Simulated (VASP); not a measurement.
# CsSnBr3: input slips in a band-gap run and what they do, part 2 of 2

Some runs for the gap of CsSnBr3 get a fault in the input on purpose. Which of them show, and how? The starting structure is a cell with measured lattice constants from the literature and the atomic positions of a computed structure of the Materials Project. Cell and atoms stay as given unless a step says otherwise.

VASP 6.6.1.

Results so far: reference 0.288 eV; one electron missing no gap to read.

## Step 5: Bands with a k mesh far too coarse and no band path

Level of this step: LDA; plane waves and PAW (Cs_sv, Sn_d, Br) (VASP).

A slip made on purpose: a k mesh far too coarse and no band path. Against step 2 the input has a 1×1×1 mesh and no band path (also changed: NELM, NBANDS, NCORE and KPAR).

Input file INCAR:

```
SYSTEM = CsSnBr3
PREC = Accurate
ENCUT = 350
EDIFF = 1E-06
NELM = 60
ISMEAR = 0
SIGMA = 0.03
LREAL = .FALSE.
ALGO = Normal
GGA = CA
NBANDS = 28
LORBIT = 11
LWAVE = .FALSE.
LCHARG = .FALSE.
NCORE = 4
```

Input file POSCAR:

```
CsSnBr3
1.0
    5.7956000000      0.0000000000      0.0000000000
    0.0000000000      5.7956000000      0.0000000000
    0.0000000000      0.0000000000      5.7956000000
Cs Sn Br
1 1 3
Direct
    0.0000000000      0.0000000000      0.0000000000
    0.5000000000      0.5000000000      0.5000000000
    0.0000000000      0.5000000000      0.5000000000
    0.5000000000      0.5000000000      0.0000000000
    0.5000000000      0.0000000000      0.5000000000
```

Input file KPOINTS:

```
Automatic mesh
0
Gamma
1 1 1
0 0 0
```

Potentials, in the order of the species: Cs_sv, Sn_d and Br (LDA family, release 64).

On the command line:

```sh
> mpirun -np 4 vasp_std
```

The program printed:

```text
[banner, memory and clock lines left out]
running    4 mpi-ranks, on    1 nodes
[...]
LDA part: xc-table for (Slater(with rela. corr.)+CA(PZ))
 , standard interpolation
 POSCAR, INCAR and KPOINTS ok, starting setup
[...]
entering main loop
       N       E                     dE             d eps       ncg     rms          rms(c)
DAV:   1     0.337444209883E+03    0.33744E+03   -0.15993E+04    56   0.117E+03
DAV:   2     0.172306397593E+02   -0.32021E+03   -0.30853E+03    72   0.283E+02
DAV:   3    -0.199015825872E+02   -0.37132E+02   -0.36989E+02    60   0.115E+02
DAV:   4    -0.211948263911E+02   -0.12932E+01   -0.12919E+01    72   0.256E+01
[...]
DAV:  11    -0.207509293385E+02    0.53880E-04   -0.26832E-04    60   0.798E-02    0.213E-02
DAV:  12    -0.207509279339E+02    0.14047E-05   -0.47128E-05    60   0.290E-02    0.753E-03
DAV:  13    -0.207509281555E+02   -0.22165E-06   -0.31359E-06    56   0.930E-03
   1 F= -.20750928E+02 E0= -.20750928E+02  d E =-.771285E-20
```

Elapsed: 2.6 s, on 4 MPI ranks of AMD EPYC 7R43, shared host; peak memory 0.34 GiB; 6.9 s of CPU time.

OUTCAR, selected parts (step 5):

```text
  Total       -3.4028119     -3.4028119     -3.4028119     -0.0000000     -0.0000000      0.0000000
  in kB      -28.0061440    -28.0061440    -28.0061440     -0.0000000     -0.0000000      0.0000000
  external PRESSURE =     -28.0061440 kB  Pullay stress =       0.0000000 kB

  FREE ENERGIE OF THE ION-ELECTRON SYSTEM (eV)
  ---------------------------------------------------
  free  energy   TOTEN  =       -20.7509281555 eV

  energy  without entropy=      -20.7509281555  energy(sigma->0) =      -20.75092816

[... 2 parts as in an earlier step ...]

[... 2 further parts left out ...]
[key lines of the parts left out:]
E-fermi :  -0.3543
```

With a k mesh far too coarse and no band path the gap is 4.627 eV, +4.339 eV from the reference, read on the mesh alone.

## Step 6: Bands with a fixed density without a density file

A slip made on purpose: a fixed density without a density file. Against step 2 the input has ICHARG = 11 (also changed: NELM).

INCAR, as its differences from that of step 5:

```diff
@@ -10,3 +10,3 @@
 GGA = CA
-NBANDS = 28
+NBANDS = 37
 LORBIT = 11
@@ -14,2 +14,3 @@
 LCHARG = .FALSE.
-NCORE = 4
+KPAR = 4
+ICHARG = 11
```

POSCAR is that of step 5.

Input file KPOINTS:

```
Automatic mesh
0
Gamma
4 4 4
0 0 0
```

Input file KPOINTS_OPT:

```
Line mode
8
Line-mode
Reciprocal
  0.00000000   0.00000000   0.00000000 GAMMA
  0.00000000   0.50000000   0.00000000 X

  0.00000000   0.50000000   0.00000000 X
  0.50000000   0.50000000   0.00000000 M

  0.50000000   0.50000000   0.00000000 M
  0.00000000   0.00000000   0.00000000 GAMMA

  0.00000000   0.00000000   0.00000000 GAMMA
  0.50000000   0.50000000   0.50000000 R

  0.50000000   0.50000000   0.50000000 R
  0.00000000   0.50000000   0.00000000 X

  0.50000000   0.50000000   0.00000000 M
  0.50000000   0.50000000   0.50000000 R
```

On the command line:

```sh
> mpirun -np 4 vasp_std
```

The program printed:

```text
[banner, memory and clock lines left out]
running    4 mpi-ranks, on    1 nodes
[...]
LDA part: xc-table for (Slater(with rela. corr.)+CA(PZ))
 , standard interpolation
 POSCAR, INCAR and KPOINTS ok, starting setup
[...]
WARNING: CHGCAR is incomplete
|                                                                             |
|     EEEEEEE  RRRRRR   RRRRRR   OOOOOOO  RRRRRR      ###     ###     ###     |
|     E        R     R  R     R  O     O  R     R     ###     ###     ###     |
|     E        R     R  R     R  O     O  R     R     ###     ###     ###     |
|     EEEEE    RRRRRR   RRRRRR   O     O  RRRRRR       #       #       #      |
|     E        R   R    R   R    O     O  R   R                               |
|     E        R    R   R    R   O     O  R    R      ###     ###     ###     |
|     EEEEEEE  R     R  R     R  OOOOOOO  R     R     ###     ###     ###     |
|                                                                             |
|     ERROR: charge density could not be read from file CHGCAR for            |
|     ICHARG>10                                                               |
|                                                                             |
|       ---->  I REFUSE TO CONTINUE WITH THIS SICK JOB ... BYE!!! <----       |
|                                                                             |

1
1
1
1
```

Wall time 5.4 s (4 MPI ranks).

VASP stopped with this message: “ERROR: charge density could not be read from file CHGCAR for ICHARG>10”.

## Step 7: Comparison

```tsv
run	ended	gap (eV)	change (eV)	core minutes
reference	converged	0.288	-	4.0
one electron missing	converged	none	-	4.13
too few electronic steps	not converged	-	-	1.8
a k mesh far too coarse and no band path	converged	4.627	4.339	0.173
a fixed density without a density file	stopped by VASP	-	-	0.36
```

Core minutes are wall time times ranks of the run shown, on a shared host.

## Step 8: Results

```
reference gap                                     : 0.288 eV
gap with one electron missing                     : none to read from the occupations
gap with a k mesh far too coarse and no band path : 4.627 eV
run with too few electronic steps                 : not converged
run with a fixed density without a density file   : stopped by VASP
```

What this shows: VASP stopped by itself in the run with a fixed density without a density file. The run with too few electronic steps didn't converge. Finished, but with signs in the output that stand out against the reference: one electron missing, with no gap to read, since by its occupations the run counts as a metal (its levels may still leave one) (signs: a warning on the charge density and a stress of up to 9.8 GPa); a k mesh far too coarse and no band path, with the gap changed by +4.34 eV (signs: a stress of up to 2.8 GPa). Further runs on this material are not shown.

[Lines on the potential files, build, host, timing and source positions are cut from VASP's logs without a mark.]

[Logs are printed without paths, hosts, clocks, repeated set-up lines and the standing remarks that a program may print on its own settings, such as how far it seeks lower states.]

[Hosts, paths, dates, database ids (printed as entryN), source tags and the programs' standing remarks are cut or masked in the printed files.]
